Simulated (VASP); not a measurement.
# NaH2Pd3 (Cmmm) in VASP: notebook

NaH2Pd3 is run at these levels: PBEsol; tasks: single point.

All numbers are computed with VASP 6.6.1; they aren't measurements. Logs are shortened: lines on timing, memory, paths and dates and some standing lists are left out, and cuts for length are marked.

## 1. The cell of the first run

It takes space group Cmmm (No. 65, orthorhombic). Conventional cell: a = 5.653 Å, b = 8.621 Å, c = 2.814 Å, α = 90.00°, β = 90.00°, γ = 90.00°. Na (site symmetry mmm) has 2 H at 2.45 Å and 2 Na at 2.81 Å and 10 Pd at 2.83 to 2.94 Å within 3.2 Å. Within 2.5 Å of H (site symmetry m2m) lie 5 Pd at 1.86 to 2.02 Å and 1 Na at 2.45 Å. Pd (site symmetry mmm) has 2 H at 1.86 Å within 2.5 Å. Pd (site symmetry 2/m) has 4 H at 2.02 Å within 2.7 Å.

## 2. Single point, PBEsol

The input, INCAR:

```
SYSTEM = NaH2Pd3
PREC = Accurate ; ENCUT = 520
EDIFF = 1E-6 ; ISMEAR = -1
SIGMA = 0.1 ; LREAL = .False.
LASPH = .True. ; NELM = 80
ALGO = Normal ; ISIF = 2
LWAVE = .False. ; LCHARG = .True.
GGA = PS ; LELF = .True.
LVHAR = .True. ; NBANDS = 28
```

The input, KPOINTS:

```
Automatic mesh
0
Gamma
  2 2 3
  0 0 0
```

The input, POSCAR:

```
NaH2Pd3
1.0
    2.8265710000     -4.3103040000      0.0000000000
    2.8265710000      4.3103040000      0.0000000000
    0.0000000000      0.0000000000      2.8135600000
Na H Pd
1 2 3
Direct
    0.5000000000      0.5000000000      0.0000000000
    0.2156330000      0.7843670000      0.0000000000
    0.7843670000      0.2156330000      0.0000000000
    0.0000000000      0.0000000000      0.0000000000
    0.5000000000      0.0000000000      0.5000000000
    0.0000000000      0.5000000000      0.5000000000
```

Potentials or basis: VASP PAW PBE potentials, release 64 (Na_pv, H, Pd).

Started as:

```
$ cat potpaw_PBE.64/Na_pv/POTCAR potpaw_PBE.64/H/POTCAR potpaw_PBE.64/Pd/POTCAR > POTCAR
$ mpirun -np 1 vasp_std > vasp.out
```

OUTCAR:

```text
SYSTEM = NaH2Pd3
   PREC = Accurate
   ENCUT = 520
   EDIFF = 1E-6
   ISMEAR = -1
   LREAL = .False.
   LASPH = .True.
   NELM = 80
   ISIF = 2
   GGA = PS

 ion  position               nearest neighbor table
   1  0.500  0.500  0.000-   4 2.83   4 2.83   6 2.94   5 2.94   6 2.94   5 2.94   5 2.94   6 2.94
                             6 2.94   5 2.94
   2  0.216  0.784  0.000-   4 1.86   5 2.02   6 2.02   5 2.02   6 2.02
   3  0.784  0.216  0.000-   4 1.86   5 2.02   6 2.02   5 2.02   6 2.02
   4  0.000  0.000  0.000-   2 1.86   3 1.86   1 2.83   1 2.83   6 2.94   5 2.94   6 2.94   6 2.94
                             6 2.94   5 2.94   5 2.94   5 2.94
   5  0.500  0.000  0.500-   2 2.02   3 2.02   2 2.02   3 2.02   6 2.83   6 2.83   4 2.94   1 2.94
                             4 2.94   1 2.94   1 2.94   4 2.94   4 2.94   1 2.94
   6  0.000  0.500  0.500-   2 2.02   3 2.02   2 2.02   3 2.02   5 2.83   5 2.83   4 2.94   1 2.94
                             4 2.94   4 2.94   4 2.94   1 2.94   1 2.94   1 2.94

  LATTYP: Found a base centered orthorhombic cell.
 ALAT       =     5.6531420000
 B/A-ratio  =     1.5249233081
 C/A-ratio  =     0.4976984480

  Lattice vectors:

 A1 = (   2.8265710000,  -4.3103040000,   0.0000000000)
 A2 = (   2.8265710000,   4.3103040000,   0.0000000000)
 A3 = (   0.0000000000,   0.0000000000,   2.8135600000)

Analysis of symmetry for initial positions (statically):
=====================================================================
 Subroutine PRICEL returns:
 Original cell was already a primitive cell.

 Routine SETGRP: Setting up the symmetry group for a
 base centered orthorhombic supercell.

 Subroutine GETGRP returns: Found  8 space group operations
 (whereof  8 operations were pure point group operations)
 out of a pool of  8 trial point group operations.

The static configuration has the point symmetry D_2h.

Analysis of symmetry for dynamics (positions and initial velocities):
=====================================================================
 Subroutine PRICEL returns:
 Original cell was already a primitive cell.

 Routine SETGRP: Setting up the symmetry group for a
 base centered orthorhombic supercell.

 Subroutine GETGRP returns: Found  8 space group operations
 (whereof  8 operations were pure point group operations)
 out of a pool of  8 trial point group operations.

The dynamic configuration has the point symmetry D_2h.

 Subroutine INISYM returns: Found  8 space group operations
 (whereof  8 operations are pure point group operations),
 and found     1 'primitive' translations

----------------------------------------------------------------------------------------

                                     Primitive cell

  volume of cell :      68.5573

  direct lattice vectors                    reciprocal lattice vectors
     2.826571000 -4.310304000  0.000000000     0.176892779 -0.116001099  0.000000000
     2.826571000  4.310304000  0.000000000     0.176892779  0.116001099  0.000000000
     0.000000000  0.000000000  2.813560000     0.000000000  0.000000000  0.355421601

  length of vectors
     5.154437330  5.154437330  2.813560000     0.211535600  0.211535600  0.355421601

  position of ions in fractional coordinates (direct lattice)
     0.500000000  0.500000000  0.000000000
     0.215633000  0.784367000  0.000000000
     0.784367000  0.215633000  0.000000000
     0.000000000  0.000000000  0.000000000
     0.500000000  0.000000000  0.500000000
     0.000000000  0.500000000  0.500000000

  ion indices of the primitive-cell ions
   primitive index   ion index
                 1           1
                 2           2
                 3           3
                 4           4
                 5           5
                 6           6

----------------------------------------------------------------------------------------

 KPOINTS: Automatic mesh

Automatic generation of k-mesh.
 Grid dimensions read from file:
 generate k-points for:    2    2    3

 Generating k-lattice:

  Cartesian coordinates                     Fractional coordinates (reciprocal lattice)
     0.088446390 -0.058000549  0.000000000     0.500000000  0.000000000  0.000000000
     0.088446390  0.058000549  0.000000000     0.000000000  0.500000000  0.000000000
     0.000000000  0.000000000  0.118473867     0.000000000  0.000000000  0.333333333

  Length of vectors
     0.105767800  0.105767800  0.118473867

  Shift w.r.t. Gamma in fractional coordinates (k-lattice)
     0.000000000  0.000000000  0.000000000

 Subroutine IBZKPT returns following result:
 ===========================================

 Found      6 irreducible k-points:

 Following reciprocal coordinates:
            Coordinates               Weight
  0.000000  0.000000  0.000000      1.000000
  0.500000  0.000000  0.000000      2.000000
  0.500000  0.500000  0.000000      1.000000
  0.000000  0.000000  0.333333      2.000000
  0.500000  0.000000  0.333333      4.000000
  0.500000  0.500000  0.333333      2.000000
   k-points           NKPTS =      6   k-points in BZ     NKDIM =      6   number of bands    NBANDS=     28
   number of dos      NEDOS =    301   number of ions     NIONS =      6
   total plane-waves  NPLWV =  38400
   dimension x,y,z NGX =    40 NGY =   40 NGZ =   24
   dimension x,y,z NGXF=    80 NGYF=   80 NGZF=   48
   ions per type =               1   2   3
   NGX,Y,Z   is equivalent  to a cutoff of  12.90, 12.90, 14.18 a.u.
   NGXF,Y,Z  is equivalent  to a cutoff of  25.80, 25.80, 28.36 a.u.
 SYSTEM =  NaH2Pd3
   PREC   = accura    normal or accurate (medium, high low for compatibility)
   ISTART =      0    job   : 0-new  1-cont  2-samecut
   ICHARG =      2    charge: 1-file 2-atom 10-const
   ISPIN  =      1    spin polarized calculation?
   LNONCOLLINEAR =      F non collinear calculations
   LSORBIT =      F    spin-orbit coupling
   LASPH  =      T    aspherical Exc in radial PAW
   ENCUT  =  520.0 eV  38.22 Ry    6.18 a.u.   9.58  9.58  5.23*2*pi/ulx,y,z
   NELM   =     80;   NELMIN=  2; NELMDL= -5     # of ELM steps
   EDIFF  = 0.1E-05   stopping-criterion for ELM
   LREAL  =      F    real-space projection
   EDIFFG = 0.1E-04   stopping-criterion for IOM
   NSW    =      0    number of steps for IOM
   IBRION =     -1    ionic relax: 0-MD 1-quasi-New 2-CG
   NFREE  =      0    steps in history (QN), initial steepest desc. (CG)
   ISIF   =      2    stress and relaxation
   ISYM   =      2    0-nonsym 1-usesym 2-fastsym
   POTIM  = 0.5000    time-step for ionic-motion
   TEBEG  =    0.0;   TEEND  =   0.0 temperature during run
   PSTRESS=    0.0 pullay stress
   NELECT =      39.0000    total number of electrons
   NUPDOWN=      -1.0000    fix difference up-down
   EMIN   =  10.00;   EMAX   =-10.00  energy-range for DOS
   EFERMI =   0.00;   METHOD = LEGACY
   ISMEAR =    -1;   SIGMA  =   0.10  broadening in eV -4-tet -1-fermi 0-gaus
   EFERMI_NEDOS =   21; number of points for ismear=-14 and -15
   IALGO  =     38    algorithm
   IMIX   =      4    mixing-type and parameters
     AMIX     =   0.40;   BMIX     =  1.00
     AMIX_MAG =   1.60;   BMIX_MAG =  1.00
  volume/ion in A,a.u.               =      11.43        77.11
  Fermi-wavevector in a.u.,A,eV,Ry     =   1.356475  2.563366 25.035042  1.840024
  Thomas-Fermi vector in A             =   2.483475
   LORBIT       =      0    0 simple, 1 ext, 2 COOP (PROOUT), +10 PAW based schemes
   GGA     = PS    functional components
   LHFCALC =     F    Hartree Fock is set to
   AEXX    =    0.0000 exact exchange contribution
   IVDW    =     0    specifies the selected vdW correction
   LEPSILON=     F    determine dielectric tensor
   LRPA    =     F    only Hartree local field effects (RPA)
 non-spin polarized calculation
  energy-cutoff  :      520.00
  volume of cell :       68.56
 maximum number of plane-waves:      1860
 NGX is ok and might be reduce to    40
   NGX = 19   NGY = 19   NGZ = 11

 number of electron      38.9999993 magnetization

 Free energy of the ion-electron system (eV)
  ---------------------------------------------------
  ext. energy  EPLUGINS =         0.00000000
  ---------------------------------------------------
  free energy    TOTEN  =       -26.87975743 eV

  energy without entropy =      -26.73320983  energy(sigma->0) =      -26.80648363

 E-fermi :   6.7300     XC(G=0): -11.9146

 val. band max:        6.7123069287   @ k =   0.5000   0.0000   0.3333
 cond. band min:       6.8447190274   @ k =   0.5000   0.5000   0.3333
 fundamental gap:      0.1324120988
 Fermi energy:         6.7300057942

 k-point     1 :       0.0000    0.0000    0.0000
  band No.  band energies     occupation
      1     -16.3328      2.00000
      2     -16.3232      2.00000
      3     -16.2556      2.00000
      4      -2.2613      2.00000
      5       2.0401      2.00000
      6       2.2875      2.00000
[... 20 lines left out ...]
     27      18.9111      0.00000
     28      18.9885      0.00000

 k-point     2 :       0.5000    0.0000    0.0000
  band No.  band energies     occupation
      1     -16.3366      2.00000
      2     -16.3275      2.00000
      3     -16.2559      2.00000
      4      -1.1178      2.00000
      5      -0.2823      2.00000
      6       2.7066      2.00000
[... 20 lines left out ...]
     27      16.5451      0.00000
     28      19.5827      0.00000

 k-point     3 :       0.5000    0.5000    0.0000
  band No.  band energies     occupation
      1     -16.3393      2.00000
      2     -16.3258      2.00000
      3     -16.2561      2.00000
      4      -1.3786      2.00000
      5       0.4572      2.00000
      6       2.8351      2.00000
[... 20 lines left out ...]
     27      18.1948      0.00000
     28      18.8714      0.00000

 k-point     4 :       0.0000    0.0000    0.3333
  band No.  band energies     occupation
      1     -16.4608      2.00000
      2     -16.3070      2.00000
      3     -16.2969      2.00000
      4      -0.3649      2.00000
      5       0.1130      2.00000
      6       3.1686      2.00000
[... 20 lines left out ...]
     27      15.8084      0.00000
     28      17.4764      0.00000

 k-point     5 :       0.5000    0.0000    0.3333
  band No.  band energies     occupation
      1     -16.4597      2.00000
      2     -16.3070      2.00000
      3     -16.2999      2.00000
      4      -0.4006      2.00000
      5       0.4310      2.00000
      6       3.0785      2.00000
[... 20 lines left out ...]
     27      16.3414      0.00000
     28      17.5248      0.00000

 k-point     6 :       0.5000    0.5000    0.3333
  band No.  band energies     occupation
      1     -16.4585      2.00000
      2     -16.3068      2.00000
      3     -16.2968      2.00000
      4      -0.6770      2.00000
      5       0.5610      2.00000
      6       2.8630      2.00000
[... 20 lines left out ...]
     27      16.7620      0.00000
     28      17.3836      0.00000

------------------------ aborting loop because EDIFF is reached ----------------------------------------

  FORCE on cell =-STRESS in cart. coord.  units (eV):
  Direction    XX          YY          ZZ          XY          YZ          ZX
  --------------------------------------------------------------------------------------
  -------------------------------------------------------------------------------------
  Total       -2.1490214     -1.1868178      1.3390801      0.0000000      0.0000000      0.0000000
  in kB      -50.2223869    -27.7357974     31.2941494      0.0000000      0.0000000      0.0000000
  external PRESSURE =     -15.5546783 kB  Pullay stress =       0.0000000 kB

 VOLUME and BASIS-vectors are now :
 -----------------------------------------------------------------------------
  energy-cutoff  :      520.00
  volume of cell :       68.56
      direct lattice vectors                 reciprocal lattice vectors
     2.826571000 -4.310304000  0.000000000     0.176892779 -0.116001099  0.000000000
     2.826571000  4.310304000  0.000000000     0.176892779  0.116001099  0.000000000
     0.000000000  0.000000000  2.813560000     0.000000000  0.000000000  0.355421601

 POSITION                                       TOTAL-FORCE (eV/Angst)
 -----------------------------------------------------------------------------------
      2.82657      0.00000      0.00000         0.000000     -0.000000      0.000000
      2.82657      2.45142      0.00000        -0.000000     -0.132996      0.000000
      2.82657     -2.45142      0.00000        -0.000000      0.132996      0.000000
      0.00000      0.00000      0.00000        -0.000000     -0.000000      0.000000
      1.41329     -2.15515      1.40678        -0.000000      0.000000      0.000000
      1.41329      2.15515      1.40678         0.000000     -0.000000      0.000000
 -----------------------------------------------------------------------------------
    total drift:                                0.000000      0.000000     -0.000000

  FREE ENERGIE OF THE ION-ELECTRON SYSTEM (eV)
  ---------------------------------------------------
  free  energy   TOTEN  =       -26.8797574259 eV

  energy  without entropy=      -26.7332098341  energy(sigma->0) =      -26.80648363
```

It took 17 s on 1 thread of Intel Xeon Platinum 8259CL at 2.50GHz (Skylake/Cascade Lake), shared host; peak memory 0.18 GiB.

What came out:

```
Free energy            : -26.8798 eV
Pressure               : -1.6 GPa
Largest force          : 0.133 eV/Å
Band gap on the k mesh : zero (an odd number of electrons rules out a gap without spin polarisation)
```

Forces in eV/Å, atoms in the order of the input:
```
Na   0.000  0.000  0.000
H    0.000 -0.133  0.000
H    0.000  0.133  0.000
Pd   0.000  0.000  0.000
Pd   0.000  0.000  0.000
Pd   0.000  0.000  0.000
```

Caveat: the k points lie up to 0.74 Å⁻¹ apart, too coarse for converged energies and pressures of a metal; the PAW data sets were made with another functional, which shifts forces and pressure a little.

## 3. Single point, PBEsol

The input, INCAR:

```
  ALGO = Normal
  EDIFF = 1E-6
  ENCUT = 520
  GGA = PS
  ISIF = 2
  ISMEAR = -1
  LASPH = True
  LCHARG = True
  LELF = True
  LREAL = False
  LVHAR = True
  LWAVE = False
  NBANDS = 28
  NELM = 80
  PREC = Accurate
  SIGMA = 0.1
```

The input, KPOINTS:

```
k-points
0
Gamma
  2 2 4
```

POSCAR is that of step 2.

Potentials or basis: VASP PAW PBE potentials, release 64 (Na_pv, H, Pd).

Started as:

```
$ cat potpaw_PBE.64/Na_pv/POTCAR potpaw_PBE.64/H/POTCAR potpaw_PBE.64/Pd/POTCAR > POTCAR
$ mpirun -np 1 vasp_std > vasp.out
```

It took 21 s on 1 thread of Intel Xeon Platinum 8259CL at 2.50GHz (Skylake/Cascade Lake), shared host; peak memory 0.19 GiB.

Results (log left out):

```yaml
Free_energy: -27.0919 eV
Pressure: -2.1 GPa
Largest_force: 0.183 eV/Å
Band_gap_on_the_k_mesh: zero (an odd number of electrons rules out a gap without spin polarisation)
```

Forces on the atoms (eV/Å):
```
Na   0.000  0.000  0.000
H    0.000  0.183  0.000
H    0.000 -0.183  0.000
Pd   0.000  0.000  0.000
Pd   0.000  0.000  0.000
Pd   0.000  0.000  0.000
```

Stress tensor (GPa, compression positive):
```
-2.73  0.00  0.00
 0.00 -0.45  0.00
 0.00  0.00 -3.13
```

Levels at points of the mesh, in eV from the Fermi level:
| k point | band 18 | band 19 | band 20 | band 21 | band 22 | band 23 |
| --- | --- | --- | --- | --- | --- | --- |
| (0.00, 0.00, 0.00) | -0.33 | -0.29 | -0.28 | 1.28 | 1.89 | 4.21 |
| (0.50, 0.00, 0.00) | -1.37 | -0.99 | -0.30 | 0.74 | 2.34 | 5.54 |
| (0.50, 0.50, 0.00) | -1.27 | -1.11 | -0.93 | -0.44 | 1.69 | 6.62 |
| (0.00, 0.00, 0.50) | -0.11 | 0.36 | 1.78 | 4.31 | 4.74 | 5.49 |
| (0.50, 0.00, 0.50) | -0.29 | -0.03 | 1.61 | 1.98 | 3.43 | 5.34 |
| (0.50, 0.50, 0.50) | -0.22 | -0.11 | 1.15 | 2.98 | 3.12 | 4.12 |

Caveat: the k points lie up to 0.66 Å⁻¹ apart, too coarse for converged energies and pressures of a metal; the PAW data sets were made with another functional, which shifts forces and pressure a little.

## 4. Single point, PBEsol

The input, INCAR:

```
SYSTEM = NaH2Pd3
ALGO = Normal
EDIFF = 1E-7
ENCUT = 520
GGA = PS
ISIF = 2
ISMEAR = -1
LASPH = .True.
LCHARG = .False.
LREAL = .False.
LWAVE = .False.
NBANDS = 28
NELM = 60
PREC = Accurate
SIGMA = 0.1
```

The input, KPOINTS:

```
k-points
0
Gamma
  3 3 5
  0 0 0
```

POSCAR is that of step 3.

Started as:

```
$ cat potpaw_PBE.64/Na_pv/POTCAR potpaw_PBE.64/H/POTCAR potpaw_PBE.64/Pd/POTCAR > POTCAR
$ mpirun -np 1 vasp_std > vasp.out
```

Wall time 27 s (1 thread of Intel Xeon Platinum 8259CL at 2.50GHz (Skylake/Cascade Lake), shared host); peak memory 0.19 GiB.

It converged, with:

* Free energy: -27.0163 eV
* Pressure: -2.5 GPa
* Largest force: 0.014 eV/Å
* Band gap on the k mesh: zero (an odd number of electrons rules out a gap without spin polarisation)

Forces on the atoms (eV/Å):
```
Na   0.000  0.000  0.000
H    0.000 -0.014  0.000
H    0.000  0.014  0.000
Pd   0.000  0.000  0.000
Pd   0.000  0.000  0.000
Pd   0.000  0.000  0.000
```

Stress tensor (GPa, compression positive):
```
-3.17  0.00  0.00
 0.00 -2.40  0.00
 0.00  0.00 -1.98
```

Levels at points of the mesh, in eV from the Fermi level:
```tsv
k point	band 17	band 18	band 19	band 20	band 21	band 22	band 23	band 24
(0.00, 0.00, 0.00)	-1.02	-0.36	-0.30	-0.28	1.33	1.98	4.26	5.27
```

Caveat: the k points lie up to 0.45 Å⁻¹ apart, too coarse for converged energies and pressures of a metal; the PAW data sets were made with another functional, which shifts forces and pressure a little.

## 5. The runs side by side

```csv
k mesh,gap on the mesh (eV),pressure (GPa),largest force (eV/Å)
2 × 2 × 3,none,-1.6,0.13
2 × 2 × 4,none,-2.1,0.18
3 × 3 × 5,none,-2.5,0.01
```

Alike in all rows: task single point; level PBEsol; potentials or basis VASP PAW PBE potentials, release 64 (Na_pv, H, Pd); no spin polarisation; cell as given; cutoff (eV) 520; smearing fermi-dirac 0.1 eV.

Caveats: all runs use coarse meshes; the PAW data sets were made with another functional, which shifts forces and pressure a little.

Total energies depend on the potentials used, so only differences within one code and one set of settings carry meaning.

The gap in the log of VASP goes by the Fermi energy; the results here count the filled bands.